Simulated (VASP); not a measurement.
# Ca7H8I8 (a cell with a defect) in VASP: single point with PBE

Aim: the single point of Ca7H8I8 (a cell with a defect) with PBE.

Program: VASP 6.6.1. These are calculated values, not measurements. Logs are shortened: lines on timing, memory, paths and dates and some standing lists are left out, and cuts for length are marked.

### 1 The structure

The cell holds a defect, 23 atoms: a = 8.073 Å, b = 8.073 Å, c = 8.866 Å, α = 90.00°, β = 90.00°, γ = 90.00°.

### 2 Single point, PBE

Input file INCAR:

```
PREC = Accurate
ENCUT = 520
EDIFF = 1E-6
ISMEAR = -1
SIGMA = 0.05
LREAL = Auto
LASPH = T
NELM = 80
ALGO = Fast
ISIF = 2
LWAVE = F
LCHARG = F
GGA = PE
NBANDS = 84
```

Input file KPOINTS:

```
Automatic mesh
0
Gamma
  2 2 2
```

Input file POSCAR:

```
Ca7H8I8
1.0
    8.0733200000      0.0000000000      0.0000000000
    0.0000000000      8.0733200000      0.0000000000
    0.0000000000      0.0000000000      8.8655800000
Ca H I
7 8 8
Direct
    0.0004114788      0.2504590429      0.1349768430
    0.2520561553     -0.0011883587      0.8756141166
    0.0005037581      0.7505067308      0.1361601835
    0.2520573940      0.5021645370      0.8756188540
    0.5003448395      0.2504075151      0.1361739446
    0.7487565215      0.9988305926     -0.1243594892
    0.7486830697      0.5022163125      0.8758103813
    0.0004185391      0.0051389020      0.0028089533
    0.2457571358      0.2504750214      0.0027933875
    0.0004371188      0.4959248488      0.0028307229
    0.2192830211      0.7505023955     -0.0146554427
    0.5003760535      0.0316141315     -0.0146588266
    0.7549060362      0.2504559463      0.0028138035
    0.5003229155      0.4692796768     -0.0145396015
    0.7816615717      0.7505708928     -0.0145414062
    0.0003099097      0.2505767144      0.6923345117
    0.2529139189     -0.0020265517      0.3064224788
    0.0004835681      0.7505645757      0.6848097925
    0.2526238276      0.5026026467      0.3068346346
    0.5003453350      0.2504533451      0.6848493838
    0.7482102778     -0.0018004984      0.3067501506
    0.5005125525      0.7504329074      0.7008852213
    0.7479096580      0.5029315077      0.3064486475
```

Potentials or basis: VASP PAW PBE potentials, release 64 (Ca_sv, H, I).

On the command line:

```
cat potpaw_PBE.64/Ca_sv/POTCAR potpaw_PBE.64/H/POTCAR potpaw_PBE.64/I/POTCAR > POTCAR
mpirun -np 1 vasp_std > vasp.out
```

OUTCAR:

```text
PREC = Accurate
   ENCUT = 520
   EDIFF = 1E-6
   ISMEAR = -1
   LREAL = Auto
   LASPH = T
   NELM = 80
   ISIF = 2
   GGA = PE

 ion  position               nearest neighbor table
   1  0.000  0.250  0.135-  19 3.26  21 3.26  17 3.26  23 3.26
   2  0.252  0.999  0.876-  22 3.23  16 3.30  18 3.32  20 3.32
   3  0.001  0.751  0.136-  17 3.23  23 3.23  21 3.23  19 3.23
   4  0.252  0.502  0.876-  22 3.23  16 3.30  20 3.32  18 3.32
   5  0.500  0.250  0.136-  17 3.23  23 3.23  19 3.23  21 3.23
   6  0.749  0.999  0.876-  22 3.23  16 3.30  18 3.32  20 3.32
   7  0.749  0.502  0.876-  22 3.23  16 3.30  20 3.32  18 3.32
   8  0.000  0.005  0.003-
   9  0.246  0.250  0.003-
  10  0.000  0.496  0.003-
  11  0.219  0.751  0.985-
  12  0.500  0.032  0.985-
  13  0.755  0.250  0.003-
  14  0.500  0.469  0.985-
  15  0.782  0.751  0.985-
  16  0.000  0.251  0.692-   6 3.30   4 3.30   7 3.30   2 3.30
  17  0.253  0.998  0.306-   5 3.23   3 3.23   1 3.26
  18  0.000  0.751  0.685-   2 3.32   4 3.32   6 3.32   7 3.32
  19  0.253  0.503  0.307-   5 3.23   3 3.23   1 3.26
  20  0.500  0.250  0.685-   2 3.32   4 3.32   6 3.32   7 3.32
  21  0.748  0.998  0.307-   3 3.23   5 3.23   1 3.26
  22  0.501  0.750  0.701-   7 3.23   6 3.23   4 3.23   2 3.23
  23  0.748  0.503  0.306-   5 3.23   3 3.23   1 3.26

  LATTYP: Found a simple tetragonal cell.
 ALAT       =     8.0733200000
 C/A-ratio  =     1.0981331100

  Lattice vectors:

 A1 = (   8.0733200000,   0.0000000000,   0.0000000000)
 A2 = (   0.0000000000,   8.0733200000,   0.0000000000)
 A3 = (   0.0000000000,   0.0000000000,   8.8655800000)

Analysis of symmetry for initial positions (statically):
=====================================================================
 Subroutine PRICEL returns:
 Original cell was already a primitive cell.

 Routine SETGRP: Setting up the symmetry group for a
 simple tetragonal supercell.

 Subroutine GETGRP returns: Found  1 space group operations
 (whereof  1 operations were pure point group operations)
 out of a pool of 16 trial point group operations.

The static configuration has the point symmetry C_1 .

Analysis of symmetry for dynamics (positions and initial velocities):
=====================================================================
 Subroutine PRICEL returns:
 Original cell was already a primitive cell.

 Routine SETGRP: Setting up the symmetry group for a
 simple tetragonal supercell.

 Subroutine GETGRP returns: Found  1 space group operations
 (whereof  1 operations were pure point group operations)
 out of a pool of 16 trial point group operations.

The dynamic configuration has the point symmetry C_1 .

 Subroutine INISYM returns: Found  1 space group operations
 (whereof  1 operations are pure point group operations),
 and found     1 'primitive' translations

----------------------------------------------------------------------------------------

                                     Primitive cell

  volume of cell :     577.8452

  direct lattice vectors                    reciprocal lattice vectors
     8.073320000  0.000000000  0.000000000     0.123864779  0.000000000  0.000000000
     0.000000000  8.073320000  0.000000000     0.000000000  0.123864779  0.000000000
     0.000000000  0.000000000  8.865580000     0.000000000  0.000000000  0.112795779

  length of vectors
     8.073320000  8.073320000  8.865580000     0.123864779  0.123864779  0.112795779

  position of ions in fractional coordinates (direct lattice)
     0.000411479  0.250459043  0.134976843
     0.252056155  0.998811641  0.875614117
     0.000503758  0.750506731  0.136160184
     0.252057394  0.502164537  0.875618854
     0.500344840  0.250407515  0.136173945
     0.748756521  0.998830593  0.875640511
[... 15 lines left out ...]
     0.500512552  0.750432907  0.700885221
     0.747909658  0.502931508  0.306448647

  ion indices of the primitive-cell ions
   primitive index   ion index
                 1           1
                 2           2
                 3           3
                 4           4
                 5           5
                 6           6
[... 15 lines left out ...]
                22          22
                23          23

----------------------------------------------------------------------------------------

 KPOINTS: Automatic mesh

Automatic generation of k-mesh.
 Grid dimensions read from file:
 generate k-points for:    2    2    2

 Generating k-lattice:

  Cartesian coordinates                     Fractional coordinates (reciprocal lattice)
     0.061932390  0.000000000  0.000000000     0.500000000  0.000000000  0.000000000
     0.000000000  0.061932390  0.000000000     0.000000000  0.500000000  0.000000000
     0.000000000  0.000000000  0.056397889     0.000000000  0.000000000  0.500000000

  Length of vectors
     0.061932390  0.061932390  0.056397889

  Shift w.r.t. Gamma in fractional coordinates (k-lattice)
     0.000000000  0.000000000  0.000000000

 Subroutine IBZKPT returns following result:
 ===========================================

 Found      8 irreducible k-points:

 Following reciprocal coordinates:
            Coordinates               Weight
  0.000000  0.000000  0.000000      1.000000
  0.500000  0.000000  0.000000      1.000000
  0.000000  0.500000  0.000000      1.000000
  0.500000  0.500000  0.000000      1.000000
  0.000000  0.000000  0.500000      1.000000
  0.500000  0.000000  0.500000      1.000000
  0.000000  0.500000  0.500000      1.000000
  0.500000  0.500000  0.500000      1.000000
   k-points           NKPTS =      8   k-points in BZ     NKDIM =      8   number of bands    NBANDS=     84
   number of dos      NEDOS =    301   number of ions     NIONS =     23
   total plane-waves  NPLWV = 252000
   dimension x,y,z NGX =    60 NGY =   60 NGZ =   70
   dimension x,y,z NGXF=   120 NGYF=  120 NGZF=  140
   ions per type =               7   8   8
   NGX,Y,Z   is equivalent  to a cutoff of  12.36, 12.36, 13.13 a.u.
   NGXF,Y,Z  is equivalent  to a cutoff of  24.71, 24.71, 26.25 a.u.
 SYSTEM =  unknown system
   PREC   = accura    normal or accurate (medium, high low for compatibility)
   ISTART =      0    job   : 0-new  1-cont  2-samecut
   ICHARG =      2    charge: 1-file 2-atom 10-const
   ISPIN  =      1    spin polarized calculation?
   LNONCOLLINEAR =      F non collinear calculations
   LSORBIT =      F    spin-orbit coupling
   LASPH  =      T    aspherical Exc in radial PAW
   ENCUT  =  520.0 eV  38.22 Ry    6.18 a.u.  15.01 15.01 16.48*2*pi/ulx,y,z
   NELM   =     80;   NELMIN=  2; NELMDL= -5     # of ELM steps
   EDIFF  = 0.1E-05   stopping-criterion for ELM
   LREAL  =      T    real-space projection
   EDIFFG = 0.1E-04   stopping-criterion for IOM
   NSW    =      0    number of steps for IOM
   IBRION =     -1    ionic relax: 0-MD 1-quasi-New 2-CG
   NFREE  =      0    steps in history (QN), initial steepest desc. (CG)
   ISIF   =      2    stress and relaxation
   ISYM   =      2    0-nonsym 1-usesym 2-fastsym
   POTIM  = 0.5000    time-step for ionic-motion
   TEBEG  =    0.0;   TEEND  =   0.0 temperature during run
   PSTRESS=    0.0 pullay stress
   NELECT =     134.0000    total number of electrons
   NUPDOWN=      -1.0000    fix difference up-down
   EMIN   =  10.00;   EMAX   =-10.00  energy-range for DOS
   EFERMI =   0.00;   METHOD = LEGACY
   ISMEAR =    -1;   SIGMA  =   0.05  broadening in eV -4-tet -1-fermi 0-gaus
   EFERMI_NEDOS =   21; number of points for ismear=-14 and -15
   IALGO  =     68    algorithm
   IMIX   =      4    mixing-type and parameters
     AMIX     =   0.40;   BMIX     =  1.00
     AMIX_MAG =   1.60;   BMIX_MAG =  1.00
  volume/ion in A,a.u.               =      25.12       169.54
  Fermi-wavevector in a.u.,A,eV,Ry     =   1.005787  1.900661 13.763750  1.011607
  Thomas-Fermi vector in A             =   2.138488
   LORBIT       =      0    0 simple, 1 ext, 2 COOP (PROOUT), +10 PAW based schemes
   GGA     = PE    functional components
   LHFCALC =     F    Hartree Fock is set to
   AEXX    =    0.0000 exact exchange contribution
   IVDW    =     0    specifies the selected vdW correction
   LEPSILON=     F    determine dielectric tensor
   LRPA    =     F    only Hartree local field effects (RPA)
 non-spin polarized calculation
 RMM-DIIS sequential band-by-band and
  energy-cutoff  :      520.00
  volume of cell :      577.85
 maximum number of plane-waves:     15604
   NGX = 31   NGY = 31   NGZ = 33

 number of electron     134.0000007 magnetization

 Free energy of the ion-electron system (eV)
  ---------------------------------------------------
  ext. energy  EPLUGINS =         0.00000000
  ---------------------------------------------------
  free energy    TOTEN  =       -72.80564644 eV

  energy without entropy =      -72.67110438  energy(sigma->0) =      -72.73837541

 E-fermi :   1.5523     XC(G=0):  -8.2998

 val. band max:        1.5067186635   @ k =   0.5000   0.5000   0.5000
 cond. band min:       1.5785050421   @ k =   0.5000   0.0000   0.5000
 fundamental gap:      0.0717863786
 Fermi energy:         1.5523388206

 k-point     1 :       0.0000    0.0000    0.0000
  band No.  band energies     occupation
      1     -37.6655      2.00000
      2     -37.6388      2.00000
      3     -37.6358      2.00000
      4     -37.6358      2.00000
      5     -37.6321      2.00000
      6     -37.5277      2.00000
[... 71 lines left out ...]
     78       6.4288      0.00000
     79       6.5705      0.00000

 k-point     2 :       0.5000    0.0000    0.0000
  band No.  band energies     occupation
      1     -37.6654      2.00000
      2     -37.6382      2.00000
      3     -37.6366      2.00000
      4     -37.6342      2.00000
      5     -37.6337      2.00000
      6     -37.5274      2.00000
[... 71 lines left out ...]
     78       6.4527      0.00000
     79       6.5606      0.00000

 k-point     3 :       0.0000    0.5000    0.0000
  band No.  band energies     occupation
      1     -37.6654      2.00000
      2     -37.6382      2.00000
      3     -37.6365      2.00000
      4     -37.6343      2.00000
      5     -37.6336      2.00000
      6     -37.5275      2.00000
[... 71 lines left out ...]
     78       6.4523      0.00000
     79       6.5607      0.00000

 k-point     4 :       0.5000    0.5000    0.0000
  band No.  band energies     occupation
      1     -37.6652      2.00000
      2     -37.6365      2.00000
      3     -37.6361      2.00000
      4     -37.6358      2.00000
      5     -37.6343      2.00000
      6     -37.5275      2.00000
[... 71 lines left out ...]
     78       6.3103      0.00000
     79       6.7625      0.00000

 k-point     5 :       0.0000    0.0000    0.5000
  band No.  band energies     occupation
      1     -37.6655      2.00000
      2     -37.6388      2.00000
      3     -37.6358      2.00000
      4     -37.6358      2.00000
      5     -37.6321      2.00000
      6     -37.5277      2.00000
[... 71 lines left out ...]
     78       6.4186      0.00000
     79       6.4924      0.00000

 k-point     6 :       0.5000    0.0000    0.5000
  band No.  band energies     occupation
      1     -37.6654      2.00000
      2     -37.6382      2.00000
      3     -37.6366      2.00000
      4     -37.6342      2.00000
      5     -37.6337      2.00000
      6     -37.5274      2.00000
[... 71 lines left out ...]
     78       6.3699      0.00000
     79       6.4675      0.00000

 k-point     7 :       0.0000    0.5000    0.5000
  band No.  band energies     occupation
      1     -37.6654      2.00000
      2     -37.6382      2.00000
      3     -37.6365      2.00000
      4     -37.6343      2.00000
      5     -37.6336      2.00000
      6     -37.5275      2.00000
[... 71 lines left out ...]
     78       6.3700      0.00000
     79       6.4681      0.00000

 k-point     8 :       0.5000    0.5000    0.5000
  band No.  band energies     occupation
      1     -37.6652      2.00000
      2     -37.6365      2.00000
      3     -37.6361      2.00000
      4     -37.6358      2.00000
      5     -37.6343      2.00000
      6     -37.5275      2.00000
[... 71 lines left out ...]
     78       6.5411      0.00000
     79       6.6435      0.00000
 [bands above 79 left out]

------------------------ aborting loop because EDIFF is reached ----------------------------------------

  FORCE on cell =-STRESS in cart. coord.  units (eV):
  Direction    XX          YY          ZZ          XY          YZ          ZX
  --------------------------------------------------------------------------------------
  -------------------------------------------------------------------------------------
  Total        2.5781852      2.5802529      0.4968790      0.0131839      0.0026183     -0.0011600
  in kB        7.1484718      7.1542048      1.3776843      0.0365546      0.0072597     -0.0032164
  external PRESSURE =       5.2267870 kB  Pullay stress =       0.0000000 kB

 VOLUME and BASIS-vectors are now :
 -----------------------------------------------------------------------------
  energy-cutoff  :      520.00
  volume of cell :      577.85
      direct lattice vectors                 reciprocal lattice vectors
     8.073320000  0.000000000  0.000000000     0.123864779  0.000000000  0.000000000
     0.000000000  8.073320000  0.000000000     0.000000000  0.123864779  0.000000000
     0.000000000  0.000000000  8.865580000     0.000000000  0.000000000  0.112795779

 POSITION                                       TOTAL-FORCE (eV/Angst)
 -----------------------------------------------------------------------------------
      0.00332      2.02204      1.19665        -0.001377      0.000500     -0.000133
      2.03493      8.06373      7.76283        -0.001119      0.002057     -0.005183
      0.00407      6.05908      1.20714        -0.001199     -0.000979      0.018983
      2.03494      4.05413      7.76287        -0.001318     -0.002280     -0.004957
      4.03944      2.02162      1.20726         0.000924      0.000583      0.017783
      6.04495      8.06388      7.76306         0.001526      0.001589     -0.004971
[... 15 lines left out ...]
      4.04080      6.05848      6.21375        -0.000565      0.000088     -0.000863
      6.03811      4.06033      2.71685         0.002803     -0.001359      0.001534
 -----------------------------------------------------------------------------------
    total drift:                               -0.002882     -0.002110      0.001795

  FREE ENERGIE OF THE ION-ELECTRON SYSTEM (eV)
  ---------------------------------------------------
  free  energy   TOTEN  =       -72.8056464442 eV

  energy  without entropy=      -72.6711043819  energy(sigma->0) =      -72.73837541
```

Run time: 9.3 min. Hardware: 1 thread of Intel Xeon 6975P-C (Granite Rapids), shared host; peak memory 0.69 GiB.

What came out:

```
Free energy            : -72.8056 eV
Pressure               : 0.5 GPa
Largest force          : 0.019 eV/Å
Band gap on the k mesh : none (metal or under the smearing width)
```

Forces in eV/Å, atoms in the order of the input:
```
Ca  -0.001  0.001  0.000
Ca  -0.001  0.002 -0.005
Ca  -0.001 -0.001  0.019
Ca  -0.001 -0.002 -0.005
Ca   0.001  0.001  0.018
Ca   0.002  0.002 -0.005
Ca   0.002 -0.002 -0.006
H    0.000 -0.007 -0.001
H    0.007  0.000 -0.001
H    0.000  0.006 -0.001
H    0.004  0.000 -0.002
H    0.001 -0.004 -0.002
H   -0.005  0.000  0.000
H    0.000  0.004 -0.003
H   -0.004 -0.001 -0.003
I    0.001  0.000 -0.009
I   -0.002  0.002  0.003
I   -0.002 -0.001  0.000
I   -0.002  0.000  0.002
I    0.000  0.001  0.000
I    0.000  0.001  0.002
I   -0.001  0.000 -0.001
I    0.003 -0.001  0.002
```

Stress tensor (GPa, compression positive):
```
0.71 0.00 0.00
0.00 0.72 0.00
0.00 0.00 0.14
```

Caveat: the k mesh is coarse (spacing up to 0.39 Å⁻¹), so the values aren't converged. The run has no spin-orbit coupling, so splittings on I are missing.
